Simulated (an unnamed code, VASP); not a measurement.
# CsCl in two plane-wave programs

One calculation is typed for both programs; each brings its own data sets. How far apart do they land? The cell is taken from a series of runs on this material, whose earlier steps may have relaxed, scaled, displaced or heated it; both programs get it as it stands.

Program: the unnamed code. Level of theory: plane waves, with VASP 6.6.1 beside it; PBEsol, spin-orbit coupling. Results are calculated unless marked as measured.

## Step 1: Starting point

Symmetry: Pm-3m, No. 221, cubic system. The conventional cell has a = 4.123 Å, b = 4.123 Å, c = 4.123 Å, α = 90.00°, β = 90.00°, γ = 90.00°. Nearest to Cs lie 8 Cl at 3.57 Å. Nearest to Cl lie 8 Cs at 3.57 Å. Farther neighbours and most contacts between anions are not listed.

Structure file:

```cif
data_structure
_symmetry_space_group_name_H-M 'Pm-3m'
_symmetry_Int_Tables_number 221
_cell_length_a 4.1230
_cell_length_b 4.1230
_cell_length_c 4.1230
_cell_angle_alpha 90.000
_cell_angle_beta 90.000
_cell_angle_gamma 90.000
_cell_volume 70.09
loop_
_atom_site_label
_atom_site_type_symbol
_atom_site_symmetry_multiplicity
_atom_site_Wyckoff_symbol
_atom_site_fract_x
_atom_site_fract_y
_atom_site_fract_z
_atom_site_occupancy
Cs1 Cs 1 a 0.00000 0.00000 0.00000 1
Cl1 Cl 1 b 0.50000 0.50000 0.50000 1
```

## Step 2: unnamed code: single point, PBEsol, spin-orbit coupling

The unnamed code runs on its PAW fully relativistic soft_1 files.

A single point takes one fixed geometry, so differences don't come from the geometry; what else differs is listed under the comparison.

The input, input.yaml:

```yaml
crystal:
  lattice:
    - [4.123, 0.0, 0.0]
    - [0.0, 4.123, 0.0]
    - [0.0, 0.0, 4.123]
  atoms:
    - { symbol: Cs, position: [0.0, 0.0, 0.0] }
    - { symbol: Cl, position: [0.5, 0.5, 0.5] }
kpoints:
  mp_grid: { grid: [6, 6, 6] }
  band_path:
    path:
      - [[0.0, 0.0, 0.0], [0.0, 0.5, 0.0], [0.5, 0.5, 0.0], [0.0, 0.0, 0.0], [0.5, 0.5, 0.5], [0.0, 0.5, 0.0]]
      - [[0.5, 0.5, 0.0], [0.5, 0.5, 0.5]]
    npoints: 10
scf:
  occupations: { method: fixed }
  n_extra_bands: 12
hamiltonian:
  xc: pbesol
  pseudopotentials: { kind: paw_fr, paw: { folder: soft_1 }, xc_functional: pbe }
magnetization:
  noncollinear: true
  spin_orbit: true
output:
  optics:
    e_range: [0, 14]
    de: 0.025
    sigma: 0.1
    scissors: 1.53
    nscf_kmesh: { grid: [8, 8, 8] }
    kdotp_interpolation: "on"
    bands: { spectra_wanted_up_to: 14 }
  write_bands: true
```

Command:

```sh
$ dft run input.yaml --threads 4 --pin off --max-ram 8192MiB --backend cpu --events-out ev --progress --plain --runs-dir out
```

Numbers of over 12 decimals in the logs are rounded to 6 here.

Output:

```text
scf.n_extra_bands = 12 over 16 filled bands (N_el = 16.0): the run solves 28 bands
Engine: dft, aarch64-unknown-linux-gnu
Pseudopotentials: kind: paw_fr
Pseudopotential: Cs, paw, valence charge 9, recommended cutoff 420 eV (normal), soft_1/Cs.paw
Pseudopotential: Cl, paw, valence charge 7, recommended cutoff 420 eV (normal), soft_1/Cl.paw
Functional definition: PBEsol
  exchange = pbesol_x
  correlation = pbesol_c
non-collinear run that drives no moment, with spin-orbit: no starting moment large enough to seed its density (crystal.atoms[].spin), no starting occupations that ask for one, no magnetisation constraint and no magnetic field, so the semilocal B_xc is pinned to zero
Crystal: 2 atoms, lattice volume = 70.087 Å³
Basis set: ecut = 420 eV, 1357 PW (Γ)
Bands: 28, of which v1, the nominal top of the filled ones, is band 16 counted from 1 (15 counted from 0)
Symmetry: 48 space group operations + 48 with time reversal
Magnetic group: BNS 221.93 (UNI 1595), of the structure as read, at distance tolerance 4.1e-5 Å
k-points: 20 of 216
Projection manifold: j_resolved (fully-relativistic pseudo-atomic orbitals)
Non-local potential: Cs, projectors of the file, resolved by j, l = 0: 3, l = 1: 4, l = 2: 4, l = 3: 4
Non-local potential: Cl, projectors of the file, resolved by j, l = 0: 2, l = 1: 4, l = 2: 2
PAW form: soft (Blöchl's): semilocal exchange-correlation on the pseudo side does not see the compensation charge
PAW frozen core: Cs, regenerated for the run's functional, and the local potential with it (the file was generated under x = pbe(κ = 0.804, μ = 0.219515), c = pbe(β = 0.066725))
PAW frozen core: Cl, regenerated for the run's functional, and the local potential with it (the file was generated under x = pbe(κ = 0.804, μ = 0.219515), c = pbe(β = 0.066725))
PAW one-centre angular grid: Cs, 194 points (default); XC on 64 Gauss nodes
PAW one-centre angular grid: Cl, 110 points (default); XC on 64 Gauss nodes
Initial density: superposition of atomic densities (chi_scale 0.1, normalization cell, long waves kept (reshape's long-wave potential 0.00 eV rms))
Initial wavefunctions: pseudopotential atomic-orbital guess
Functional: x = pbesol(κ = 0.804, μ = 0.123457), c = pbesol(β = 0.046)
SCF iter   1: F=—  HF=-6655.516995 eV  |F-HF|=—  |Δ(HF+E_count)|=         —  Δρ=3.99e-2  dr2=2.01e0  dr2_m=0.00e0 (ungated)  ethr=3.10e-3  |M|=0.00e0 ∫|m|=0.00e0 μB  |m|>n=0.0e0 m-floor=0.0e0 τ_xc=0.0e0  β_m=0.30  ⟨swp⟩=5.4  Hψ=1194  notcnv=0  defer=132
preconditioner: auto → none  [insulator: Δε(μ)=3.508 eV  Ē_g=12.283 eV  n_scr=6 (ndim 8)  ℏωp=16.6 eV  f_vac=0.001  ε∞_Penn≈2.8]
SCF iter   2: F=—  HF=-6654.869992 eV  |F-HF|=—  |Δ(HF+E_count)|=   6.47e-1  Δρ=1.20e-2  dr2=1.44e-1  dr2_m=0.00e0 (ungated)  ethr=3.10e-3  |M|=0.00e0 ∫|m|=0.00e0 μB  |m|>n=0.0e0 m-floor=0.0e0 τ_xc=0.0e0  β_m=0.35  ⟨swp⟩=3.1  Hψ=603  notcnv=0  defer=136
SCF iter   3: F=—  HF=-6654.826209 eV  |F-HF|=—  |Δ(HF+E_count)|=   4.38e-2  Δρ=4.88e-3  dr2=1.46e-2  dr2_m=0.00e0 (ungated)  ethr=9.01e-4  |M|=0.00e0 ∫|m|=0.00e0 μB  |m|>n=0.0e0 m-floor=0.0e0 τ_xc=0.0e0  β_m=0.54  ⟨swp⟩=3.6  Hψ=531  notcnv=0  defer=152
SCF iter   4: F=—  HF=-6654.828171 eV  |F-HF|=—  |Δ(HF+E_count)|=   1.96e-3  Δρ=9.54e-4  dr2=6.21e-4  dr2_m=0.00e0 (ungated)  ethr=9.11e-5  |M|=0.00e0 ∫|m|=0.00e0 μB  |m|>n=0.0e0 m-floor=0.0e0 τ_xc=0.0e0  β_m=0.69  ⟨swp⟩=2.9  Hψ=444  notcnv=0  defer=156
SCF iter   5: F=—  HF=-6654.828489 eV  |F-HF|=—  |Δ(HF+E_count)|=   3.18e-4  Δρ=1.50e-4  dr2=1.78e-5  dr2_m=0.00e0 (ungated)  ethr=3.88e-6  |M|=0.00e0 ∫|m|=0.00e0 μB  |m|>n=0.0e0 m-floor=0.0e0 τ_xc=0.0e0  β_m=0.76  ⟨swp⟩=3.0  Hψ=432  notcnv=0  defer=158
SCF iter   6: F=—  HF=-6654.828487 eV  |F-HF|=—  |Δ(HF+E_count)|=   1.83e-6  Δρ=1.85e-5  dr2=2.06e-7  dr2_m=0.00e0 (ungated)  ethr=1.11e-7  |M|=0.00e0 ∫|m|=0.00e0 μB  |m|>n=0.0e0 m-floor=0.0e0 τ_xc=0.0e0  β_m=0.88  ⟨swp⟩=2.0  Hψ=349  notcnv=0  defer=158
SCF iter   7: F=—  HF=-6654.828488 eV  |F-HF|=—  |Δ(HF+E_count)|=   4.24e-7  Δρ=2.75e-6  dr2=9.34e-9  dr2_m=0.00e0 (ungated)  ethr=1.29e-9  |M|=0.00e0 ∫|m|=0.00e0 μB  |m|>n=0.0e0 m-floor=0.0e0 τ_xc=0.0e0  β_m=0.85  ⟨swp⟩=2.0  Hψ=381  notcnv=0  defer=150
SCF iter   8: F=—  HF=-6654.828488 eV  |F-HF|=—  |Δ(HF+E_count)|=  2.92e-10  Δρ=6.51e-7  dr2=3.32e-10  dr2_m=0.00e0 (ungated)  ethr=5.84e-11  |M|=0.00e0 ∫|m|=0.00e0 μB  |m|>n=0.0e0 m-floor=0.0e0 τ_xc=0.0e0  β_m=0.93  ⟨swp⟩=2.8  Hψ=350  notcnv=0  defer=150
SCF iter   9: F=—  HF=-6654.828488 eV  |F-HF|=—  |Δ(HF+E_count)|=  6.64e-11  Δρ=1.34e-7  dr2=1.31e-11  dr2_m=0.00e0 (ungated)  ethr=2.08e-12  |M|=0.00e0 ∫|m|=0.00e0 μB  |m|>n=0.0e0 m-floor=0.0e0 τ_xc=0.0e0  β_m=0.86  ⟨swp⟩=2.5  Hψ=414  notcnv=0  defer=150
SCF iter  10: F=-6654.828488 eV  HF=-6654.828488 eV  |F-HF|=9.09e-13  |Δ(HF+E_count)|=  4.55e-12  Δρ=1.97e-8  dr2=2.44e-13  dr2_m=0.00e0 (ungated)  ethr=1.00e-12  |M|=0.00e0 ∫|m|=0.00e0 μB  |m|>n=0.0e0 m-floor=0.0e0 τ_xc=0.0e0  ⟨swp⟩=12.6  Hψ=1812  notcnv=0
SCF 1 converged in 10 iterations: F = -6654.828488 eV  dr2 = 2.44e-13
  greatest PAW one-centre occupation: 0.926 electrons in one spin orbital (limit 2), on the Cs atom at site 0 (counted from 0), in its partial waves of l = 0
NSCF: frozen V_eff on 62 k-points
NSCF: frozen V_eff on 35 k-points
output.optics: what the bands over the 51 summed would add to eps1, eps2 and the energy-loss function is held between a lower and an upper bound (8 Lanczos steps). eps1, eps2 and their loss function (loss_summed_bands) are given on every row as the summed bands alone make them. Along an axis, on a row where the two bounds hold the loss function to about 1 % of the greater of itself and 0.5 % of |1/eps|, its cell (loss_completed) is given, with the completed eps1 and eps2 that it is formed of (a cell that is left empty reads nan in the table and null in the record). The two bounds hold it so along every axis on all 561 rows up to 14.000 eV. [rest of the remark cut]
SCF converged after 10 iterations
Magnetization: |M| = 0.0000 μB,  M = (+0.0000, +0.0000, +0.0000) μB
Absolute magnetization: 0.0000 μB (∫|m|)
  site 0: m = (+0.0000, +0.0000, +0.0000) μB, |m| = 0.0000 μB  (R = 1.47 Å)
  site 1: m = (+0.0000, +0.0000, +0.0000) μB, |m| = 0.0000 μB  (R = 1.47 Å)
Free energy (F): -6654.828488 eV
Harris-Foulkes:  -6654.828488 eV  (|F-HF|=9.09e-13)
Internal energy: -6654.828488 eV  (E = F + TS)
E sigma→0 (E₀):  -6654.828488 eV
Fermi energy:    3.000714 eV
--- Per-component energies (eV) ---
  E_band       = -55.495641
  E_kinetic    = 297.712125
  E_local      = -415.899464  (includes V_loc(G=0)·N_el)
  E_nonlocal   = 54.796237
  E_hartree    = 137.105950
  E_xc         = -285.440357
  E_vxc        = -254.772689  (∫ρ·V_xc dr)
  E_paw        = -5622.772793  (= ΣΔE_a)
  E_vpaw       = -11.543857  (= ΣTr[D̂ρ^β])
  E_aug_tail   = 0.000106  (compensation charges beyond the density's cutoff)
  E_ewald      = -820.553834
  E_core_change = 0.223545  (= ΣΔE_core)
  E_smearing   = -0.000000  (= −TS)
  E_closure    = 0.000000  (closes the sum)
  Σ components = -6654.828488   (vs F -6654.828488, Δ=0.00e0)
--- Band table (eV; the first three rows and the last of 20) ---
  k-point 0: bands = [... 12 lower, 3.0007, 3.0007, 3.0007, 3.0007, 7.9930, 7.9930, 8.2082, 8.2082, ... 8 higher]
  k-point 1: bands = [... 12 lower, 2.8378, 2.8378, 2.9360, 2.9360, 8.3934, 8.3934, 8.6170, 8.6170, ... 8 higher]
  k-point 2: bands = [... 12 lower, 2.7109, 2.7109, 2.8002, 2.8002, 8.8833, 8.8833, 9.7778, 9.7778, ... 8 higher]
  k-point 19: bands = [... 12 lower, 1.8361, 1.8361, 1.8361, 1.8361, 11.3548, 11.3548, 11.3548, 11.3548, ... 8 higher]
```

Wall time 35 s (4 threads of Arm Neoverse V2, shared host); peak memory 1.2 GiB.

(Continued in part 2 of 2.)

[Lines on the potential files, build, host, timing and source positions are cut from VASP's logs without a mark.]

[Logs are printed without paths, hosts, clocks, repeated set-up lines and the standing remarks that a program may print on its own settings, such as how far it seeks lower states.]

[Hosts, paths, dates, database ids (printed as entryN), source tags and the programs' standing remarks are cut or masked in the printed files.]

[VASP runs that did not converge can be left out without a line of their own.]
